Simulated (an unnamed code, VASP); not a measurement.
# GaN in two plane-wave programs, part 2 of 2

One calculation is typed for both programs; each brings its own data sets and cutoff. How far apart do they land? The cell is taken from a series of VASP runs on this material, whose earlier steps may have relaxed, scaled or displaced it; both programs get it as it stands.

VASP 6.6.1 and the unnamed code.

So far. Step 3 (unnamed code: single point, PBEsol): The run ends at a pressure of -1.11 GPa. Step 5 (VASP: single point, PBEsol, spin-orbit coupling): The run ends at a pressure of -1.33 GPa.

### Step 6. The unnamed code: single point, PBEsol, spin-orbit coupling

Level of this step: the unnamed code beside VASP: Kohn-Sham DFT, plane waves, PBEsol, spin-orbit coupling (unnamed code).

The same cell, functional, mesh and smearing now go to the unnamed code, which takes its cutoff from its data sets.

The cell is taken from a series of VASP runs on this material, whose earlier steps may have relaxed, scaled or displaced it; both programs get it as it stands.

File input.yaml:

```yaml
crystal:
  lattice:
    - [0.0, 2.253501, 2.253501]
    - [2.253501, 0.0, 2.253501]
    - [2.253501, 2.253501, 0.0]
  atoms:
    - { symbol: Ga, position: [0.0, 0.0, 0.0] }
    - { symbol: "N", position: [0.25, 0.25, 0.25] }
hamiltonian:
  xc: pbesol
  pseudopotentials: { kind: paw_fr }
magnetization:
  noncollinear: true
  spin_orbit: true
kpoints:
  mp_grid: { grid: [10, 10, 10] }
scf:
  occupations: { method: gaussian, width: 0.02 }
  n_extra_bands: 8
output:
  forces: true
  stress: true
  eigenvalues: true
  write_density: true
  write_potential: true
  elf: true
  volumetric_format: npy
```

Command:

```console
dft run input.yaml --threads 2 --pin off --max-ram 4608MiB --backend cpu --events-out ev --progress --plain --runs-dir out
```

Numbers of over 12 decimals in the logs are rounded to 6 here.

Output:

```text
[...]
non-collinear run that drives no moment, with spin-orbit: no starting moment large enough to seed its density (crystal.atoms[].spin), no starting occupations that ask for one, no magnetisation constraint and no magnetic field, so the semilocal B_xc is pinned to zero
Crystal: 2 atoms, lattice volume = 22.888 Å³
[...]
k-point 1: bands = [... 14 lower, 9.3967, 9.3967, 9.4036, 9.4104, 12.0395, 12.0395, 19.1767, 19.1767, ... 4 higher]
  k-point 2: bands = [... 14 lower, 9.1281, 9.1281, 9.1384, 9.1491, 13.1108, 13.1108, 18.4224, 18.4224, ... 4 higher]
  k-point 46: bands = [... 14 lower, 5.8344, 5.8644, 5.9035, 5.9250, 15.2255, 15.2302, 17.6539, 17.6618, ... 4 higher]
[key lines of the parts left out:]
SCF converged after 7 iterations
Magnetization: |M| = 0.0000 μB,  M = (+0.0000, +0.0000, +0.0000) μB
Free energy (F): -4122.911011 eV
Fermi energy:    10.343725 eV
P = ⅓ Tr σ = -1.1304 GPa (-11.304 kbar)
```

Wall time 2.9 s (2 threads of AMD EPYC 9R14 (Zen 4), shared host); peak memory 0.47 GiB.

The run ends at a pressure of -1.13 GPa.

### Step 7. Differences

What differs besides the data sets and the points named for the pairs above, as far as they apply: spin-orbit coupling enters by fully relativistic files in the unnamed code and inside the spheres in VASP. Total energies have different zeros and are not compared.

Compared:

```tsv
quantity	unnamed code	VASP	difference
pressure (GPa)	-1.13	-1.33	+0.20
pressure without the unnamed code's Pulay correction (GPa)	-1.65	-1.33	-0.32
gap on the k mesh (eV)	1.661	1.680	-0.019
```

A gap on the mesh is an upper bound, since the band edges may lie between its points. The unnamed code's pressure holds a Pulay correction of 0.52 GPa; VASP's holds none.

### Step 8. VASP: band structure, PBEsol

Levels along a path test the potential and the projectors away from the mesh points. The cell compared in this pair holds 23.23 Å³, against 22.89 Å³ for the pair before.

File INCAR:

```
SYSTEM = GaN
PREC = Accurate
ENCUT = 520
EDIFF = 1E-06
NELM = 100
ISMEAR = 0
SIGMA = 0.02
LREAL = .FALSE.
ALGO = Normal
GGA = PS
NBANDS = 21
LORBIT = 11
LWAVE = .FALSE.
LCHARG = .FALSE.
KPAR = 4
ISIF = 2
```

File POSCAR:

```
GaN
1.0
    0.0000000000      2.2647685050      2.2647685050
    2.2647685050      0.0000000000      2.2647685050
    2.2647685050      2.2647685050      0.0000000000
Ga N
1 1
Direct
    0.0000000000      0.0000000000      0.0000000000
    0.2500000000      0.2500000000      0.2500000000
```

File KPOINTS:

```
Automatic mesh
0
Gamma
10 10 10
0 0 0
```

File KPOINTS_OPT:

```
Line mode
16
Line-mode
Reciprocal
  0.00000000   0.00000000   0.00000000 GAMMA
  0.50000000   0.00000000   0.50000000 X

  0.50000000   0.00000000   0.50000000 X
  0.50000000   0.25000000   0.75000000 W

  0.50000000   0.25000000   0.75000000 W
  0.37500000   0.37500000   0.75000000 K

  0.37500000   0.37500000   0.75000000 K
  0.00000000   0.00000000   0.00000000 GAMMA

  0.00000000   0.00000000   0.00000000 GAMMA
  0.50000000   0.50000000   0.50000000 L

  0.50000000   0.50000000   0.50000000 L
  0.62500000   0.25000000   0.62500000 U

  0.62500000   0.25000000   0.62500000 U
  0.50000000   0.25000000   0.75000000 W

  0.50000000   0.25000000   0.75000000 W
  0.50000000   0.50000000   0.50000000 L

  0.50000000   0.50000000   0.50000000 L
  0.37500000   0.37500000   0.75000000 K

  0.62500000   0.25000000   0.62500000 U
  0.50000000   0.00000000   0.50000000 X
```

The projector-augmented-wave data sets are Ga_d and N (PBE family, release 64).

Command:

```console
mpirun -np 4 vasp_std
```

Output:

```text
[... set-up lines as in an earlier step ...]
 entering main loop
       N       E                     dE             d eps       ncg     rms          rms(c)
DAV:   1     0.103750374684E+03    0.10375E+03   -0.84305E+03  2411   0.154E+03
DAV:   2    -0.533133078474E+01   -0.10908E+03   -0.98592E+02  2040   0.331E+02
DAV:   3    -0.147691407307E+02   -0.94378E+01   -0.93366E+01  2272   0.699E+01
DAV:   4    -0.148966403116E+02   -0.12750E+00   -0.12745E+00  2244   0.866E+00
[...]
DAV:  10    -0.131180915922E+02   -0.23647E-03   -0.13053E-03  2239   0.257E-01    0.221E-01
DAV:  11    -0.131180456535E+02    0.45939E-04   -0.38198E-05  2606   0.617E-02    0.491E-02
DAV:  12    -0.131180450517E+02    0.60183E-06   -0.59314E-06  2325   0.192E-02
   1 F= -.13118045E+02 E0= -.13118045E+02  d E =-.482401E-54
 Start KPOINTS_OPT (optional k-point list driver)
k-point batch [1-47\160]
       N       E                     dE             ncg
DAV:   1     0.132789095130E+04   -0.30871E+05     2388
DAV:   2    -0.374320286290E+04   -0.50711E+04     2049
DAV:   3    -0.419022679509E+04   -0.44702E+03     2325
DAV:   4    -0.419639069498E+04   -0.61639E+01     2305
DAV:   5    -0.419643768217E+04   -0.46987E-01     2263
DAV:   6    -0.419643879999E+04   -0.11178E-02     2466
DAV:   7    -0.419643883330E+04   -0.33309E-04     2358
DAV:   8    -0.419643883420E+04   -0.89276E-06     1829
[...]
k-point batch [142-160\160]
       N       E                     dE             ncg
DAV:   1     0.224539339457E+05   -0.15163E+05      990
DAV:   2     0.203847883313E+05   -0.20691E+04      826
DAV:   3     0.202078933626E+05   -0.17689E+03      975
DAV:   4     0.202054296314E+05   -0.24637E+01      976
DAV:   5     0.202054109836E+05   -0.18648E-01      948
DAV:   6     0.202054105434E+05   -0.44024E-03     1037
DAV:   7     0.202054105312E+05   -0.12248E-04      928
DAV:   8     0.202054105308E+05   -0.35406E-06      765
```

From OUTCAR (step 8):

```text
  Total       -0.6084676     -0.6084676     -0.6084676      0.0000000      0.0000000     -0.0000000
  in kB      -41.9610719    -41.9610719    -41.9610719      0.0000000      0.0000000     -0.0000000
  external PRESSURE =     -41.9610719 kB  Pullay stress =       0.0000000 kB

 POSITION                                       TOTAL-FORCE (eV/Angst)
 -----------------------------------------------------------------------------------
      0.00000      0.00000      0.00000        -0.000000      0.000000     -0.000000
      1.13238      1.13238      1.13238         0.000000     -0.000000      0.000000
 -----------------------------------------------------------------------------------
    total drift:                                0.000001      0.000001      0.000001

  FREE ENERGIE OF THE ION-ELECTRON SYSTEM (eV)
  ---------------------------------------------------
  free  energy   TOTEN  =       -13.1180450517 eV

  energy  without entropy=      -13.1180450517  energy(sigma->0) =      -13.11804505

[... 3 further parts left out ...]
[key lines of the parts left out:]
E-fermi :   5.1989
```

The run ends at a pressure of -4.20 GPa.

### Step 9. The unnamed code: band structure, PBEsol

The same cell, functional, mesh and smearing now go to the unnamed code, which takes its cutoff from its data sets.

The cell is taken from a series of VASP runs on this material, whose earlier steps may have relaxed, scaled or displaced it; both programs get it as it stands.

File input.yaml:

```yaml
crystal:
  lattice:
    - [0.0, 2.264768505, 2.264768505]
    - [2.264768505, 0.0, 2.264768505]
    - [2.264768505, 2.264768505, 0.0]
  atoms:
    - { symbol: Ga, position: [0.0, 0.0, 0.0] }
    - { symbol: "N", position: [0.25, 0.25, 0.25] }
hamiltonian:
  xc: pbesol
  pseudopotentials: { kind: paw }
kpoints:
  mp_grid: { grid: [10, 10, 10] }
  band_path:
    path:
      - [0.0, 0.0, 0.0]
      - [0.16667, 0.0, 0.16667]
      - [0.33333, 0.0, 0.33333]
      - [0.5, 0.0, 0.5]
      - [0.5, 0.08333, 0.58333]
      - [0.5, 0.18333, 0.68333]
      - [0.5, 0.25, 0.75]
      - [0.45, 0.3, 0.75]
      - [0.40833, 0.34167, 0.75]
      - [0.35, 0.35, 0.7]
      - [0.225, 0.225, 0.45]
      - [0.075, 0.075, 0.15]
      - [0.03333, 0.03333, 0.03333]
      - [0.23333, 0.23333, 0.23333]
      - [0.4, 0.4, 0.4]
      - [0.51667, 0.46667, 0.51667]
      - [0.55833, 0.38333, 0.55833]
      - [0.60833, 0.28333, 0.60833]
      - [0.60833, 0.25, 0.64167]
      - [0.55833, 0.25, 0.69167]
      - [0.51667, 0.25, 0.73333]
      - [0.5, 0.3, 0.7]
      - [0.5, 0.38333, 0.61667]
      - [0.5, 0.48333, 0.51667]
      - [0.475, 0.475, 0.55]
      - [0.425, 0.425, 0.65]
      - [0.38333, 0.38333, 0.73333]
      - [0.59167, 0.18333, 0.59167]
      - [0.55, 0.1, 0.55]
      - [0.5, 0.0, 0.5]
    npoints: 1
scf:
  occupations: { method: gaussian, width: 0.02 }
  n_extra_bands: 7
output:
  forces: true
  stress: true
  eigenvalues: true
```

Command:

```console
dft run input.yaml --threads 2 --pin off --max-ram 4608MiB --backend cpu --events-out ev --progress --plain --runs-dir out
```

Output:

```text
[...]
Crystal: 2 atoms, lattice volume = 23.233 Å³
Basis set: ecut = 420 eV, 459 PW (Γ), exchange–correlation on 48×48×48 points (8 copies of the dense FFT grid, shifted against one another)
Bands: 16, of which v1, the nominal top of the filled ones, is band 9 counted from 1 (8 counted from 0)
Symmetry: 24 space group operations
[...]
k-points: 47 of 1000 (time reversal used)
[...]
k-point 0: bands = [... 5 lower, -3.8772, 9.2837, 9.2837, 9.2837, 10.8533, 19.3929, 19.3929, 19.3929, ... 3 higher]
  k-point 1: bands = [... 5 lower, -3.8785, 8.1637, 9.1780, 9.1780, 11.7309, 18.8908, 19.5545, 19.5545, ... 3 higher]
  k-point 2: bands = [... 5 lower, -3.8774, 6.3622, 8.9176, 8.9176, 12.7986, 18.1147, 19.8150, 19.8150, ... 3 higher]
  k-point 46: bands = [... 5 lower, -1.9043, 3.5414, 5.7086, 5.7408, 14.9745, 17.2934, 19.7844, 20.2336, ... 3 higher]
[key lines of the parts left out:]
SCF converged after 6 iterations
Free energy (F): -4122.829336 eV
Fermi energy:    10.068680 eV
P = ⅓ Tr σ = -3.7606 GPa (-37.606 kbar)
```

Run time: 0.85 s. Hardware: 2 threads; peak memory 0.36 GiB.

### Step 10. Comparison

Both answers:

```tsv
quantity	unnamed code	VASP	difference
pressure (GPa)	-3.76	-4.20	+0.44
pressure without the unnamed code's Pulay correction (GPa)	-4.28	-4.20	-0.08
gap over the path points (eV)	1.570	1.588	-0.019
```

Levels at points of the path, from each program's valence-band top (eV; 3 filled, then empty):

```tsv
k (reciprocal lattice)	unnamed code	VASP
0.000 0.000 0.000	0.00 0.00 0.00 1.57 10.11	0.00 0.00 0.00 1.59 10.11
0.167 0.000 0.167	-2.16 -0.79 -0.79 3.72 8.26	-2.15 -0.79 -0.79 3.73 8.26
0.333 0.000 0.333	-4.67 -2.10 -2.10 4.10 6.79	-4.66 -2.10 -2.10 4.11 6.79
0.500 0.000 0.500	-6.12 -2.68 -2.68 3.22 6.47	-6.12 -2.68 -2.68 3.22 6.48
0.500 0.083 0.583	-6.03 -2.95 -2.92 3.81 6.87	-6.03 -2.95 -2.92 3.82 6.88
0.500 0.183 0.683	-5.78 -3.50 -3.48 5.44 7.88	-5.78 -3.50 -3.49 5.45 7.88
0.500 0.250 0.750	-5.69 -3.68 -3.62 6.08 8.20	-5.69 -3.68 -3.62 6.09 8.21
0.450 0.300 0.750	-5.76 -4.02 -2.96 5.68 7.94	-5.76 -4.02 -2.97 5.69 7.95
0.408 0.342 0.750	-5.83 -4.19 -2.35 5.07 7.73	-5.83 -4.19 -2.35 5.07 7.74
0.350 0.350 0.700	-5.84 -4.33 -1.95 5.28 7.74	-5.84 -4.33 -1.95 5.29 7.75
```

Among the levels compared at these points, filled levels agree within 6 meV and empty ones within 19 meV. The unnamed code's pressure holds a Pulay correction of 0.51 GPa; VASP's holds none.

### Step 11. What came out

* difference in gap on the k mesh (single point, PBEsol): -0.019 eV
* difference in gap on the k mesh (single point, PBEsol, spin-orbit coupling): -0.019 eV
* difference in gap over the path points (band structure, PBEsol): -0.019 eV

In words: The difference in gap on the k mesh is -0.019 eV (single point, PBEsol), within the 0.08 eV picked in this series as the mark of a large difference. 2 further runs of this series are not shown here. How closely two codes agree says nothing of how well the functional describes the real material.

[Lines on the potential files, build, host, timing and source positions are cut from VASP's logs without a mark.]

[Logs are printed without paths, hosts, clocks, repeated set-up lines and the standing remarks that a program may print on its own settings, such as how far it seeks lower states.]

[Hosts, paths, dates, database ids (printed as entryN), source tags and the programs' standing remarks are cut or masked in the printed files.]
